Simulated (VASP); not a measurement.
# SrZn2 (Imma) in VASP: single point with r2SCAN

Aim: the single point of SrZn2 with r2SCAN.

All numbers are computed with VASP 6.6.1; they aren't measurements. Logs are shortened: lines on timing, memory, paths and dates and some standing lists are left out, and cuts for length are marked.

## (1) The cell of the first run

Symmetry: Imma, No. 74, orthorhombic system. Conventional cell: a = 4.779 Å, b = 7.795 Å, c = 7.820 Å, α = 90.00°, β = 90.00°, γ = 90.00°. Sr (site symmetry mm2) has 12 Zn at 3.28 to 3.52 Å and 4 Sr at 3.91 to 3.98 Å within 4.3 Å. Within 3.6 Å of Zn (site symmetry m) lie 4 Zn at 2.73 to 2.95 Å and 6 Sr at 3.28 to 3.52 Å.

## (2) Single point, r2SCAN

Input file POSCAR:

```
SrZn2
1.0
   -2.3895000000      3.8975000000      3.9100000000
    2.3895000000     -3.8975000000      3.9100000000
    2.3895000000      3.8975000000     -3.9100000000
Sr Zn
2 4
Direct
    0.3020000000      0.0520000000      0.2500000000
    0.6980000000      0.9480000000      0.7500000000
    0.2740000000      0.3350000000      0.9390000000
    0.8960000000      0.3350000000      0.5610000000
    0.7260000000      0.6650000000      0.0610000000
    0.1040000000      0.6650000000      0.4390000000
```

Input file INCAR.step1:

```
SYSTEM = SrZn2
ALGO     = Normal         ! electronic algorithm
EDIFF    = 1E-5           ! SCF threshold, eV
ENCUT    = 550            ! plane-wave cutoff, eV
GGA      = PE             ! functional
GGA_COMPAT= .False.      
ISMEAR   = 0              ! smearing method
LASPH    = .True.         ! aspherical terms in the spheres
LCHARG   = .False.        ! write CHGCAR
LREAL    = .False.        ! projectors in reciprocal space
LWAVE    = .True.         ! write WAVECAR
NBANDS   = 43             ! bands
NELM     = 120            ! most SCF steps
PREC     = Accurate       ! precision mode
SIGMA    = 0.1            ! smearing width, eV
```

Input file INCAR.step2:

```
SYSTEM = SrZn2
ALGO     = Normal         ! electronic algorithm
EDIFF    = 1E-6           ! SCF threshold, eV
ENCUT    = 550            ! plane-wave cutoff, eV
GGA_COMPAT= .False.      
ISIF     = 2              ! what is computed and relaxed
ISMEAR   = 0              ! smearing method
ISTART   = 1            
LASPH    = .True.         ! aspherical terms in the spheres
LCHARG   = .False.        ! write CHGCAR
LMIXTAU  = .True.       
LREAL    = .False.        ! projectors in reciprocal space
LWAVE    = .False.        ! write WAVECAR
METAGGA  = R2SCAN         ! meta-GGA
NBANDS   = 43             ! bands
NELM     = 120            ! most SCF steps
PREC     = Accurate       ! precision mode
SIGMA    = 0.1            ! smearing width, eV
```

Input file KPOINTS:

```
k-points
0
Gamma
  4 4 4
  0 0 0
```

Potentials or basis: VASP PAW PBE potentials, release 64 (Sr_sv, Zn).

Launch:

```
cat potpaw_PBE.64/Sr_sv/POTCAR potpaw_PBE.64/Zn/POTCAR > POTCAR
cp INCAR.step1 INCAR
mpirun -np 1 vasp_std > vasp.out
cp INCAR.step2 INCAR
mpirun -np 1 vasp_std > vasp.out
```

OUTCAR:

```text
SYSTEM = SrZn2
   EDIFF = 1E-6
   ENCUT = 550
   ISIF = 2
   ISMEAR = 0
   ISTART = 1
   LASPH = .True.
   LREAL = .False.
   METAGGA = R2SCAN
   NELM = 120
   PREC = Accurate

 ion  position               nearest neighbor table
   1  0.302  0.052  0.250-   3 3.28   4 3.28   3 3.28   4 3.28   3 3.28   4 3.28   6 3.37   5 3.37
                             6 3.52   5 3.52   5 3.52   6 3.52   2 3.91   2 3.91   2 3.98   2 3.98
   2  0.698  0.948  0.750-   5 3.28   6 3.28   6 3.28   5 3.28   5 3.28   6 3.28   3 3.37   4 3.37
                             3 3.52   4 3.52   3 3.52   4 3.52   1 3.91   1 3.91   1 3.98   1 3.98
   3  0.274  0.335  0.939-   6 2.73   6 2.73   5 2.75   4 2.95   1 3.28   1 3.28   1 3.28   2 3.37
                             2 3.52   2 3.52
   4  0.896  0.335  0.561-   5 2.73   5 2.73   6 2.75   3 2.95   1 3.28   1 3.28   1 3.28   2 3.37
                             2 3.52   2 3.52
   5  0.726  0.665  0.061-   4 2.73   4 2.73   3 2.75   6 2.95   2 3.28   2 3.28   2 3.28   1 3.37
                             1 3.52   1 3.52
   6  0.104  0.665  0.439-   3 2.73   3 2.73   4 2.75   5 2.95   2 3.28   2 3.28   2 3.28   1 3.37
                             1 3.52   1 3.52

  LATTYP: Found a body centered orthorhombic cell.
 ALAT       =     4.7790000000
 B/A-ratio  =     1.6310943712
 C/A-ratio  =     1.6363255911

  Lattice vectors:

 A1 = (  -2.3895000000,   3.8975000000,   3.9100000000)
 A2 = (   2.3895000000,  -3.8975000000,   3.9100000000)
 A3 = (   2.3895000000,   3.8975000000,  -3.9100000000)

Analysis of symmetry for initial positions (statically):
=====================================================================
 Subroutine PRICEL returns:
 Original cell was already a primitive cell.

 Routine SETGRP: Setting up the symmetry group for a
 body centered orthorhombic supercell.

 Subroutine GETGRP returns: Found  8 space group operations
 (whereof  4 operations were pure point group operations)
 out of a pool of  8 trial point group operations.

The static configuration has the point symmetry C_2h.
 The point group associated with its full space group is D_2h.

Analysis of symmetry for dynamics (positions and initial velocities):
=====================================================================
 Subroutine PRICEL returns:
 Original cell was already a primitive cell.

 Routine SETGRP: Setting up the symmetry group for a
 body centered orthorhombic supercell.

 Subroutine GETGRP returns: Found  8 space group operations
 (whereof  4 operations were pure point group operations)
 out of a pool of  8 trial point group operations.

The dynamic configuration has the point symmetry C_2h.
 The point group associated with its full space group is D_2h.

 Subroutine INISYM returns: Found  8 space group operations
 (whereof  4 operations are pure point group operations),
 and found     1 'primitive' translations

----------------------------------------------------------------------------------------

                                     Primitive cell

  volume of cell :     145.6565

  direct lattice vectors                    reciprocal lattice vectors
    -2.389500000  3.897500000  3.910000000     0.000000000  0.128287364  0.127877238
     2.389500000 -3.897500000  3.910000000     0.209248797  0.000000000  0.127877238
     2.389500000  3.897500000 -3.910000000     0.209248797  0.128287364  0.000000000

  length of vectors
     6.015672573  6.015672573  6.015672573     0.181135959  0.245229784  0.245443897

  position of ions in fractional coordinates (direct lattice)
     0.302000000  0.052000000  0.250000000
     0.698000000  0.948000000  0.750000000
     0.274000000  0.335000000  0.939000000
     0.896000000  0.335000000  0.561000000
     0.726000000  0.665000000  0.061000000
     0.104000000  0.665000000  0.439000000

  ion indices of the primitive-cell ions
   primitive index   ion index
                 1           1
                 2           2
                 3           3
                 4           4
                 5           5
                 6           6

----------------------------------------------------------------------------------------

 KPOINTS: k-points

Automatic generation of k-mesh.
 Grid dimensions read from file:
 generate k-points for:    4    4    4

 Generating k-lattice:

  Cartesian coordinates                     Fractional coordinates (reciprocal lattice)
     0.000000000  0.032071841  0.031969309     0.250000000 -0.000000000  0.000000000
     0.052312199  0.000000000  0.031969309    -0.000000000  0.250000000  0.000000000
     0.052312199  0.032071841  0.000000000     0.000000000  0.000000000  0.250000000

  Length of vectors
     0.045283990  0.061307446  0.061360974

  Shift w.r.t. Gamma in fractional coordinates (k-lattice)
     0.000000000  0.000000000  0.000000000

 Subroutine IBZKPT returns following result:
 ===========================================

 Found     18 irreducible k-points:

 Following reciprocal coordinates:
            Coordinates               Weight
  0.000000  0.000000  0.000000      1.000000
  0.250000  0.000000  0.000000      4.000000
  0.500000  0.000000  0.000000      2.000000
  0.000000  0.250000  0.000000      4.000000
  0.250000  0.250000  0.000000      8.000000
  0.500000  0.250000  0.000000      8.000000
[... 10 lines left out ...]
 -0.250000 -0.250000  0.250000      2.000000
  0.500000  0.500000  0.500000      1.000000
   k-points           NKPTS =     18   k-points in BZ     NKDIM =     18   number of bands    NBANDS=     43
   number of dos      NEDOS =    301   number of ions     NIONS =      6
   total plane-waves  NPLWV = 110592
   dimension x,y,z NGX =    48 NGY =   48 NGZ =   48
   dimension x,y,z NGXF=    96 NGYF=   96 NGZF=   96
   ions per type =               2   4
   NGX,Y,Z   is equivalent  to a cutoff of  13.27, 13.27, 13.27 a.u.
   NGXF,Y,Z  is equivalent  to a cutoff of  26.53, 26.53, 26.53 a.u.
 SYSTEM =  SrZn2
   PREC   = accura    normal or accurate (medium, high low for compatibility)
   ISTART =      1    job   : 0-new  1-cont  2-samecut
   ICHARG =      0    charge: 1-file 2-atom 10-const
   ISPIN  =      1    spin polarized calculation?
   LNONCOLLINEAR =      F non collinear calculations
   LSORBIT =      F    spin-orbit coupling
   LASPH  =      T    aspherical Exc in radial PAW
   ENCUT  =  550.0 eV  40.42 Ry    6.36 a.u.  11.50 11.50 11.50*2*pi/ulx,y,z
   NELM   =    120;   NELMIN=  2; NELMDL=  0     # of ELM steps
   EDIFF  = 0.1E-05   stopping-criterion for ELM
   LREAL  =      F    real-space projection
   EDIFFG = 0.1E-04   stopping-criterion for IOM
   NSW    =      0    number of steps for IOM
   IBRION =     -1    ionic relax: 0-MD 1-quasi-New 2-CG
   NFREE  =      0    steps in history (QN), initial steepest desc. (CG)
   ISIF   =      2    stress and relaxation
   ISYM   =      2    0-nonsym 1-usesym 2-fastsym
   POTIM  = 0.5000    time-step for ionic-motion
   TEBEG  =    0.0;   TEEND  =   0.0 temperature during run
   PSTRESS=    0.0 pullay stress
   NELECT =      68.0000    total number of electrons
   NUPDOWN=      -1.0000    fix difference up-down
   EMIN   =  10.00;   EMAX   =-10.00  energy-range for DOS
   EFERMI =   0.00;   METHOD = LEGACY
   ISMEAR =     0;   SIGMA  =   0.10  broadening in eV -4-tet -1-fermi 0-gaus
   EFERMI_NEDOS =   21; number of points for ismear=-14 and -15
   IALGO  =     38    algorithm
   IMIX   =      4    mixing-type and parameters
     AMIX     =   0.40;   BMIX     =  1.00
     AMIX_MAG =   1.60;   BMIX_MAG =  1.00
  volume/ion in A,a.u.               =      24.28       163.82
  Fermi-wavevector in a.u.,A,eV,Ry     =   1.269993  2.399938 21.944579  1.612881
  Thomas-Fermi vector in A             =   2.403004
   LORBIT       =      0    0 simple, 1 ext, 2 COOP (PROOUT), +10 PAW based schemes
   METAGGA = R2SCAN    functional components
   LHFCALC =     F    Hartree Fock is set to
   AEXX    =    0.0000 exact exchange contribution
   IVDW    =     0    specifies the selected vdW correction
   LEPSILON=     F    determine dielectric tensor
   LRPA    =     F    only Hartree local field effects (RPA)
 non-spin polarized calculation
 Gauss-broadening in eV      SIGMA  =   0.10
  energy-cutoff  :      550.00
  volume of cell :      145.66
 maximum number of plane-waves:      4277
 NGX is ok and might be reduce to    48
   NGX = 23   NGY = 23   NGZ = 23

 number of electron      68.0000000 magnetization

 Free energy of the ion-electron system (eV)
  ---------------------------------------------------
  ext. energy  EPLUGINS =         0.00000000
  ---------------------------------------------------
  free energy    TOTEN  =       -67.25997708 eV

  energy without entropy =      -67.24295929  energy(sigma->0) =      -67.25146819

 E-fermi :   2.2284     XC(G=0): -10.3159

 val. band max:        2.1907424030   @ k =   0.0000   0.2500   0.0000
 cond. band min:       2.2452646283   @ k =   0.2500   0.2500   0.2500
 fundamental gap:      0.0545222253
 Fermi energy:         2.2284169877

 k-point     1 :       0.0000    0.0000    0.0000
  band No.  band energies     occupation
      1     -34.7856      2.00000
      2     -34.7570      2.00000
      3     -16.3094      2.00000
      4     -16.2904      2.00000
      5     -16.1948      2.00000
      6     -16.1687      2.00000
[... 35 lines left out ...]
     42       6.1474      0.00000
     43       7.6805      0.00000

 k-point     2 :       0.2500    0.0000    0.0000
  band No.  band energies     occupation
      1     -34.7827      2.00000
      2     -34.7598      2.00000
      3     -16.3114      2.00000
      4     -16.2719      2.00000
      5     -16.2010      2.00000
      6     -16.1717      2.00000
[... 35 lines left out ...]
     42       6.3868      0.00000
     43       6.9239      0.00000

 k-point     3 :       0.5000    0.0000    0.0000
  band No.  band energies     occupation
      1     -34.7789      2.00000
      2     -34.7635      2.00000
      3     -16.3133      2.00000
      4     -16.2416      2.00000
      5     -16.2063      2.00000
      6     -16.1861      2.00000
[... 35 lines left out ...]
     42       6.3897      0.00000
     43       7.2273      0.00000

 k-point     4 :       0.0000    0.2500    0.0000
  band No.  band energies     occupation
      1     -34.7816      2.00000
      2     -34.7596      2.00000
      3     -16.3021      2.00000
      4     -16.2984      2.00000
      5     -16.2524      2.00000
      6     -16.1595      2.00000
[... 587 lines left out ...]
     42       6.5785      0.00000
     43       6.7575      0.00000

 k-point    17 :      -0.2500   -0.2500    0.2500
  band No.  band energies     occupation
      1     -34.7811      2.00000
      2     -34.7612      2.00000
      3     -16.3165      2.00000
      4     -16.3107      2.00000
      5     -16.2087      2.00000
      6     -16.1772      2.00000
[... 35 lines left out ...]
     42       7.2794      0.00000
     43       7.4740      0.00000

 k-point    18 :       0.5000    0.5000    0.5000
  band No.  band energies     occupation
      1     -34.7727      2.00000
      2     -34.7695      2.00000
      3     -16.3413      2.00000
      4     -16.3398      2.00000
      5     -16.2222      2.00000
      6     -16.1541      2.00000
[... 35 lines left out ...]
     42       5.8753      0.00000
     43       6.3684      0.00000

------------------------ aborting loop because EDIFF is reached ----------------------------------------

  FORCE on cell =-STRESS in cart. coord.  units (eV):
  Direction    XX          YY          ZZ          XY          YZ          ZX
  --------------------------------------------------------------------------------------
  -------------------------------------------------------------------------------------
  Total       -1.2282613     -1.0808764     -1.3766107      0.0000000     -0.0000000      0.0000000
  in kB      -13.5105007    -11.8893115    -15.1422987      0.0000000     -0.0000000      0.0000000
  external PRESSURE =     -13.5140370 kB  Pullay stress =       0.0000000 kB

 VOLUME and BASIS-vectors are now :
 -----------------------------------------------------------------------------
  energy-cutoff  :      550.00
  volume of cell :      145.66
      direct lattice vectors                 reciprocal lattice vectors
    -2.389500000  3.897500000  3.910000000     0.000000000  0.128287364  0.127877238
     2.389500000 -3.897500000  3.910000000     0.209248797  0.000000000  0.127877238
     2.389500000  3.897500000 -3.910000000     0.209248797  0.128287364  0.000000000

 POSITION                                       TOTAL-FORCE (eV/Angst)
 -----------------------------------------------------------------------------------
      0.00000      1.94875      0.40664        -0.000000      0.000000     -0.155907
      2.38950      1.94875      3.50336         0.000000     -0.000000      0.155907
      2.38950      3.42201     -1.29030         0.000000     -0.032717     -0.020730
     -0.00000      4.37299      2.61970         0.000000      0.032717     -0.020730
      0.00000      0.47549      5.20030        -0.000000      0.032717      0.020730
      2.38950     -0.47549      1.29030        -0.000000     -0.032717      0.020730
 -----------------------------------------------------------------------------------
    total drift:                               -0.000000      0.000000     -0.000000

  FREE ENERGIE OF THE ION-ELECTRON SYSTEM (eV)
  ---------------------------------------------------
  free  energy   TOTEN  =       -67.2599770808 eV

  energy  without entropy=      -67.2429592942  energy(sigma->0) =      -67.25146819
```

It took 6.8 min on 1 thread of AMD EPYC 9R45 (Zen 5), shared host; peak memory 0.38 GiB.

Results:

```yaml
Free_energy: -67.2600 eV
Pressure: -1.4 GPa
Largest_force: 0.156 eV/Å
Band_gap_on_the_k_mesh: zero (bands 34 and 35 overlap by 0.77 eV)
```

Forces on the atoms (eV/Å):
```
Sr   0.000  0.000 -0.156
Sr   0.000  0.000  0.156
Zn   0.000 -0.033 -0.021
Zn   0.000  0.033 -0.021
Zn   0.000  0.033  0.021
Zn   0.000 -0.033  0.021
```

Stress tensor (GPa, compression positive):
```
-1.35  0.00  0.00
 0.00 -1.19  0.00
 0.00  0.00 -1.51
```

Levels at points of the mesh, in eV from the Fermi level:
```
           k point  band 30  band 31  band 32  band 33  band 34  band 35  band 36  band 37  band 38  band 39
(0.00, 0.00, 0.00)    -4.02    -2.44    -0.95    -0.83    -0.28    -0.04     0.77     1.63     2.13     3.10
(0.50, 0.00, 0.00)    -5.57    -1.70    -1.65    -0.59    -0.29     0.75     0.85     1.49     2.03     2.87
(0.00, 0.50, 0.00)    -4.75    -4.27    -2.34    -0.83    -0.74     0.29     0.49     1.27     2.44     3.82
(0.50, 0.50, 0.00)    -5.19    -3.04    -3.04    -0.94    -0.94     0.33     0.33     1.77     1.77     4.07
(0.50, 0.50, 0.50)    -5.10    -4.42    -2.48    -0.26     0.49     2.39     2.42     2.62     2.64     3.01
```

Caveat: the k points lie up to 0.39 Å⁻¹ apart, too coarse for converged energies and pressures of a metal; the PAW data sets were made with another functional, which shifts forces and pressure a little.
